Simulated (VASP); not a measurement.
ScPd3, 4 atoms in the cell. Symmetry: Pm-3m, No. 221, cubic system. The conventional cell has a = 3.982 Å, b = 3.982 Å, c = 3.982 Å, α = 90.00°, β = 90.00°, γ = 90.00°. Sc (site symmetry m-3m) has 12 Pd at 2.82 Å as nearest neighbours. Around Pd (site symmetry 4/mmm) lie 4 Sc at 2.82 Å and 8 Pd at 2.82 Å. 

| Property | Result |
| --- | --- |
| Program | VASP 6.6.1 |
| Task | relaxation of cell and atoms |
| Functional | PBEsol |
| Potentials or basis | VASP PAW PBE potentials, release 64 (Sc_sv, Pd) |
| Cutoff | 600 eV |
| k mesh | 5 × 5 × 5 |
| Occupations | methfessel-paxton, width 0.1 eV |
| Spin | no spin polarisation |
| Dipole correction | no |
| Further INCAR settings | ALGO = Normal; EDIFF = 1e-07; IBRION = 2; EDIFFG = -0.02; NSW = 60; ISIF = 3 |

Potentials or basis: VASP PAW PBE potentials, release 64 (Sc_sv, Pd).

Command:

```sh
$ cat potpaw_PBE.64/Sc_sv/POTCAR potpaw_PBE.64/Pd/POTCAR > POTCAR
$ mpirun -np 1 vasp_std > vasp.out
```

Hardware: 1 thread of Intel(R) Xeon(R) Platinum 8488C (Sapphire Rapids) (shared host).

**Question.** Estimate the wall time of this run.

**Answer.** Wall time 60 s on 1 thread of Intel(R) Xeon(R) Platinum 8488C (Sapphire Rapids) (shared host), peak memory 0.19 GiB. Counts: scf iterations 35, k points 10, ion steps 3.
